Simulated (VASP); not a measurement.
# BaGaH5 (Pmn2_1) in VASP: electric field gradients with r2SCAN

Aim: the electric field gradients of BaGaH5 with r2SCAN.

Everything below comes from runs of VASP 6.6.1. Logs are shortened: lines on timing, memory, paths and dates and some standing lists are left out, and cuts for length are marked.

### 1 Starting point

It takes space group Pmn2_1 (No. 31, orthorhombic). The conventional cell has a = 5.011 Å, b = 8.666 Å, c = 4.586 Å, α = 90.00°, β = 90.00°, γ = 90.00°. Ba (site symmetry m) is surrounded by 11 H at 2.68 to 2.95 Å. Ga (site symmetry m) has 4 H at 1.56 to 1.59 Å as nearest neighbours. H (site symmetry m) is surrounded by 1 Ga at 1.59 Å. H (site symmetry 1) has 1 Ga at 1.59 Å as nearest neighbours. Around H (site symmetry m) lie 1 Ga at 1.56 Å. H (site symmetry m) has 3 H at 2.72 to 2.82 Å and 4 Ba at 2.75 to 2.81 Å as nearest neighbours.

The cell comes from a database or a generator and needn't be the stable form of this composition.

### 2 Electric field gradients, r2SCAN

POSCAR reads:

```
BaGaH5
1.0
    5.0110153276      0.0000000000      0.0000000000
    0.0000000000      8.6655281675      0.0000000000
    0.0000000000      0.0000000000      4.5857992000
Ba Ga H
2 2 10
Direct
    0.5000000000      0.6627781700      0.2591955100
    0.0000000000      0.3372218300      0.7591955100
    0.0000000000      0.8580204200      0.6698688700
    0.5000000000      0.1419795800      0.1698688700
    0.0000000000      0.8401167900      0.3246577900
    0.5000000000      0.1598832100      0.8246577900
    0.7443106600      0.7642563500      0.7749944800
    0.7556893400      0.2357436500      0.2749944800
    0.2556893400      0.7642563500      0.7749944800
    0.2443106600      0.2357436500      0.2749944800
    0.0000000000      0.0276131600      0.7842433900
    0.5000000000      0.9723868400      0.2842433900
    0.0000000000      0.5160406400      0.2635068600
    0.5000000000      0.4839593600      0.7635068600
```

INCAR.step1 reads:

```
  ALGO = Normal
  EDIFF = 1E-4
  ENCUT = 520
  GGA = PE
  ISMEAR = -1
  LASPH = True
  LCHARG = False
  LREAL = False
  LWAVE = True
  NBANDS = 41
  NELM = 100
  PREC = Accurate
  SIGMA = 0.02
```

INCAR.step2 reads:

```
  ALGO = Normal
  EDIFF = 1E-8
  ENCUT = 520
  ISIF = 2
  ISMEAR = -1
  ISTART = 1
  LASPH = True
  LCHARG = False
  LEFG = True
  LMIXTAU = True
  LREAL = False
  LWAVE = False
  METAGGA = R2SCAN
  NBANDS = 41
  NELM = 100
  PREC = Accurate
  SIGMA = 0.02
```

KPOINTS reads:

```
k-points
0
Gamma
  6 4 6
```

Potentials or basis: VASP PAW PBE potentials, release 64 (Ba_sv, Ga_d, H).

On the command line:

```console
$ cat potpaw_PBE.64/Ba_sv/POTCAR potpaw_PBE.64/Ga_d/POTCAR potpaw_PBE.64/H/POTCAR > POTCAR
$ cp INCAR.step1 INCAR
$ mpirun -np 1 vasp_std > vasp.out
$ cp INCAR.step2 INCAR
$ mpirun -np 1 vasp_std > vasp.out
```

OUTCAR:

```text
EDIFF = 1E-8
   ENCUT = 520
   ISIF = 2
   ISMEAR = -1
   ISTART = 1
   LASPH = True
   LREAL = False
   METAGGA = R2SCAN
   NELM = 100
   PREC = Accurate

 ion  position               nearest neighbor table
   1  0.500  0.663  0.259-   7 2.68   9 2.68  12 2.69  14 2.75  14 2.78   9 2.80   7 2.80  13 2.81
                            13 2.81   3 3.56   3 3.56   2 4.42   2 4.42   2 4.42   2 4.42
   2  0.000  0.337  0.759-   8 2.68  10 2.68  11 2.69  13 2.75  13 2.78  10 2.80   8 2.80  14 2.81
                            14 2.81   4 3.56   4 3.56   1 4.42   1 4.42   1 4.42   1 4.42
   3  0.000  0.858  0.670-  11 1.56   5 1.59   9 1.59   7 1.59   1 3.56   1 3.56
   4  0.500  0.142  0.170-  12 1.56   6 1.59  10 1.59   8 1.59   2 3.56   2 3.56
   5  0.000  0.840  0.325-   3 1.59
   6  0.500  0.160  0.825-   4 1.59
   7  0.744  0.764  0.775-   3 1.59   1 2.68   1 2.80
   8  0.756  0.236  0.275-   4 1.59   2 2.68   2 2.80
   9  0.256  0.764  0.775-   3 1.59   1 2.68   1 2.80
  10  0.244  0.236  0.275-   4 1.59   2 2.68   2 2.80
  11  0.000  0.028  0.784-   3 1.56   2 2.69
  12  0.500  0.972  0.284-   4 1.56   1 2.69
  13  0.000  0.516  0.264-   2 2.75   2 2.78   1 2.81   1 2.81
  14  0.500  0.484  0.764-   1 2.75   1 2.78   2 2.81   2 2.81

  LATTYP: Found a simple orthorhombic cell.
 ALAT       =     4.5857992000
 B/A-ratio  =     1.0927245414
 C/A-ratio  =     1.8896440488

  Lattice vectors:

 A1 = (   0.0000000000,   0.0000000000,   4.5857992000)
 A2 = (   5.0110153276,   0.0000000000,   0.0000000000)
 A3 = (   0.0000000000,   8.6655281675,   0.0000000000)

Analysis of symmetry for initial positions (statically):
=====================================================================
 Subroutine PRICEL returns:
 Original cell was already a primitive cell.

 Routine SETGRP: Setting up the symmetry group for a
 simple orthorhombic supercell.

 Subroutine GETGRP returns: Found  4 space group operations
 (whereof  2 operations were pure point group operations)
 out of a pool of  8 trial point group operations.

The static configuration has the point symmetry C_1h.
 The point group associated with its full space group is C_2v.

Analysis of symmetry for dynamics (positions and initial velocities):
=====================================================================
 Subroutine PRICEL returns:
 Original cell was already a primitive cell.

 Routine SETGRP: Setting up the symmetry group for a
 simple orthorhombic supercell.

 Subroutine GETGRP returns: Found  4 space group operations
 (whereof  2 operations were pure point group operations)
 out of a pool of  8 trial point group operations.

The dynamic configuration has the point symmetry C_1h.
 The point group associated with its full space group is C_2v.

 Subroutine INISYM returns: Found  4 space group operations
 (whereof  2 operations are pure point group operations),
 and found     1 'primitive' translations

----------------------------------------------------------------------------------------

                                     Primitive cell

  volume of cell :     199.1296

  direct lattice vectors                    reciprocal lattice vectors
     5.011015328  0.000000000  0.000000000     0.199560355  0.000000000  0.000000000
     0.000000000  8.665528167  0.000000000     0.000000000  0.115399775  0.000000000
     0.000000000  0.000000000  4.585799200     0.000000000  0.000000000  0.218064498

  length of vectors
     5.011015328  8.665528167  4.585799200     0.199560355  0.115399775  0.218064498

  position of ions in fractional coordinates (direct lattice)
     0.500000000  0.662778170  0.259195510
     0.000000000  0.337221830  0.759195510
     0.000000000  0.858020420  0.669868870
     0.500000000  0.141979580  0.169868870
     0.000000000  0.840116790  0.324657790
     0.500000000  0.159883210  0.824657790
     0.744310660  0.764256350  0.774994480
     0.755689340  0.235743650  0.274994480
     0.255689340  0.764256350  0.774994480
     0.244310660  0.235743650  0.274994480
[... 130 lines left out ...]

 number of electron      56.0000015 magnetization

 Free energy of the ion-electron system (eV)
  ---------------------------------------------------
  ext. energy  EPLUGINS =         0.00000000
  ---------------------------------------------------
  free energy    TOTEN  =      -114.87644743 eV

  energy without entropy =     -114.87644743  energy(sigma->0) =     -114.87644743

 E-fermi :  -0.1732     XC(G=0):  -8.7614

 val. band max:       -0.6098947685   @ k =   0.0000   0.5000   0.0000
 cond. band min:       2.9400358946   @ k =   0.0000   0.0000   0.1667
 fundamental gap:      3.5499306631
 Fermi energy:        -0.1731600744

 k-point     1 :       0.0000    0.0000    0.0000
  band No.  band energies     occupation
      1     -27.5426      2.00000
      2     -27.5083      2.00000
      3     -13.9924      2.00000
      4     -13.9906      2.00000
      5     -13.9883      2.00000
      6     -13.9859      2.00000
[... 1021 lines left out ...]
     39       6.8407      0.00000
     40       6.8407      0.00000

 [... further k-points ...]

 [bands above 40 left out]

------------------------ aborting loop because EDIFF is reached ----------------------------------------

  FORCE on cell =-STRESS in cart. coord.  units (eV):
  Direction    XX          YY          ZZ          XY          YZ          ZX
  --------------------------------------------------------------------------------------
  -------------------------------------------------------------------------------------
  Total       -0.0308080     -0.1110113     -0.1391726      0.0000000      0.0000000      0.0000000
  in kB       -0.2478778     -0.8931860     -1.1197693      0.0000000      0.0000000      0.0000000
  external PRESSURE =      -0.7536110 kB  Pullay stress =       0.0000000 kB

 VOLUME and BASIS-vectors are now :
 -----------------------------------------------------------------------------
  energy-cutoff  :      520.00
  volume of cell :      199.13
      direct lattice vectors                 reciprocal lattice vectors
     5.011015328  0.000000000  0.000000000     0.199560355  0.000000000  0.000000000
     0.000000000  8.665528167  0.000000000     0.000000000  0.115399775  0.000000000
     0.000000000  0.000000000  4.585799200     0.000000000  0.000000000  0.218064498

 POSITION                                       TOTAL-FORCE (eV/Angst)
 -----------------------------------------------------------------------------------
      2.50551      5.74332      1.18862         0.000000     -0.007522     -0.003099
      0.00000      2.92221      3.48152         0.000000      0.007522     -0.003099
      0.00000      7.43520      3.07188         0.000000      0.008357     -0.013230
      2.50551      1.23033      0.77898         0.000000     -0.008357     -0.013230
      0.00000      7.28006      1.48882         0.000000      0.018926     -0.006660
      2.50551      1.38547      3.78172         0.000000     -0.018926     -0.006660
      3.72975      6.62268      3.55397        -0.022480      0.001525      0.011551
      3.78677      2.04284      1.26107         0.022480     -0.001525      0.011551
      1.28126      6.62268      3.55397         0.022480      0.001525      0.011551
      1.22424      2.04284      1.26107        -0.022480     -0.001525      0.011551
      0.00000      0.23928      3.59638         0.000000     -0.006518      0.004475
      2.50551      8.42625      1.30348         0.000000      0.006518      0.004475
      0.00000      4.47176      1.20839         0.000000      0.002000     -0.004588
      2.50551      4.19376      3.50129         0.000000     -0.002000     -0.004588
 -----------------------------------------------------------------------------------
    total drift:                                0.000000      0.000000      0.000543

  FREE ENERGIE OF THE ION-ELECTRON SYSTEM (eV)
  ---------------------------------------------------
  free  energy   TOTEN  =      -114.8764474314 eV

  energy  without entropy=     -114.8764474314  energy(sigma->0) =     -114.87644743

 Electric field gradients (V/A^2)
---------------------------------------------------------------------
 ion       V_xx      V_yy      V_zz      V_xy      V_xz      V_yz
---------------------------------------------------------------------
   1      -5.691    41.057   -35.366     0.000     0.000    -5.731
   2      -5.691    41.057   -35.366    -0.000     0.000     5.731
   3      17.045   -18.514     1.469     0.000     0.000   -26.786
   4      17.045   -18.514     1.469    -0.000     0.000    26.786
   5      -4.144    -5.090     9.234     0.000    -0.000     1.786
   6      -4.144    -5.090     9.234     0.000    -0.000    -1.786
   7       4.380    -1.970    -2.411     6.704    -3.924    -2.498
   8       4.380    -1.970    -2.411     6.704     3.924     2.498
   9       4.380    -1.970    -2.411    -6.704     3.924    -2.498
  10       4.380    -1.970    -2.411    -6.704    -3.924     2.498
  11      -6.433    10.994    -4.560    -0.000     0.000     5.251
  12      -6.433    10.994    -4.560    -0.000     0.000    -5.251
  13       0.240    -0.434     0.194    -0.000    -0.000    -0.069
  14       0.240    -0.434     0.194    -0.000    -0.000     0.069
---------------------------------------------------------------------

 Electric field gradients after diagonalization (V/A^2)
 (convention: |V_zz| > |V_xx| > |V_yy|)
----------------------------------------------------------------------
 ion       V_xx      V_yy      V_zz     asymmetry (V_yy - V_xx)/ V_zz
----------------------------------------------------------------------
   1     -35.794    -5.691    41.484       0.726
   2     -35.794    -5.691    41.484       0.726
   3      20.066    17.045   -37.111       0.081
   4      20.066    17.045   -37.111       0.081
   5      -5.309    -4.144     9.453       0.123
   6      -5.309    -4.144     9.453       0.123
   7      -6.212    -4.110    10.322       0.204
   8      -6.212    -4.110    10.322       0.204
   9      -6.212    -4.110    10.322       0.204
  10      -6.212    -4.110    10.322       0.204
  11      -6.433    -6.167    12.600       0.021
  12      -6.433    -6.167    12.600       0.021
  13       0.240     0.202    -0.441       0.086
  14       0.240     0.202    -0.441       0.086
----------------------------------------------------------------------

           NMR quadrupolar parameters

 Cq : quadrupolar parameter    Cq=e*Q*V_zz/h
 eta: asymmetry parameters     (V_yy - V_xx)/ V_zz
 Q  : nuclear electric quadrupole moment in mb (millibarn)
----------------------------------------------------------------------
 ion       Cq(MHz)       eta       Q (mb)
----------------------------------------------------------------------
   1       0.100       0.726       1.000
   2       0.100       0.726       1.000
   3      -0.090       0.081       1.000
   4      -0.090       0.081       1.000
   5       0.023       0.123       1.000
   6       0.023       0.123       1.000
   7       0.025       0.204       1.000
   8       0.025       0.204       1.000
   9       0.025       0.204       1.000
  10       0.025       0.204       1.000
  11       0.030       0.021       1.000
  12       0.030       0.021       1.000
  13      -0.001       0.086       1.000
  14      -0.001       0.086       1.000
----------------------------------------------------------------------
```

Wall time 21 min (1 thread of Intel Xeon Platinum 8124M at 3.00GHz (Skylake/Cascade Lake), shared host); peak memory 0.56 GiB.

Results:

```
Free energy            : -114.8764 eV
Pressure               : -0.1 GPa
Largest force          : 0.025 eV/Å
Band gap on the k mesh : 3.55 eV, indirect (least direct gap 3.89 eV)
```

Forces in eV/Å, atoms in the order of the input:
```
Ba   0.000 -0.008 -0.003
Ba   0.000  0.008 -0.003
Ga   0.000  0.008 -0.013
Ga   0.000 -0.008 -0.013
H    0.000  0.019 -0.007
H    0.000 -0.019 -0.007
H   -0.022  0.002  0.012
H    0.022 -0.002  0.012
H    0.022  0.002  0.012
H   -0.022 -0.002  0.012
H    0.000 -0.007  0.004
H    0.000  0.007  0.004
H    0.000  0.002 -0.005
H    0.000 -0.002 -0.005
```

Stress tensor (GPa, compression positive):
```
-0.02  0.00  0.00
 0.00 -0.09  0.00
 0.00  0.00 -0.11
```

Electric field gradients, principal values (V/Å²):
```csv
atom,Vxx,Vyy,Vzz
1 Ba,-5.691,-35.794,41.484
2 Ba,-5.691,-35.794,41.484
3 Ga,17.045,20.066,-37.111
4 Ga,17.045,20.066,-37.111
5 H,-4.144,-5.309,9.453
6 H,-4.144,-5.309,9.453
7 H,-4.110,-6.212,10.322
8 H,-4.110,-6.212,10.322
9 H,-4.110,-6.212,10.322
10 H,-4.110,-6.212,10.322
11 H,-6.167,-6.433,12.600
12 H,-6.167,-6.433,12.600
13 H,0.202,0.240,-0.441
14 H,0.202,0.240,-0.441
```

Caveat: the PAW data sets were made with another functional, which shifts forces and pressure a little; spin-orbit coupling is left out, which moves the levels of the heavy elements. A k mesh can miss the band edges.
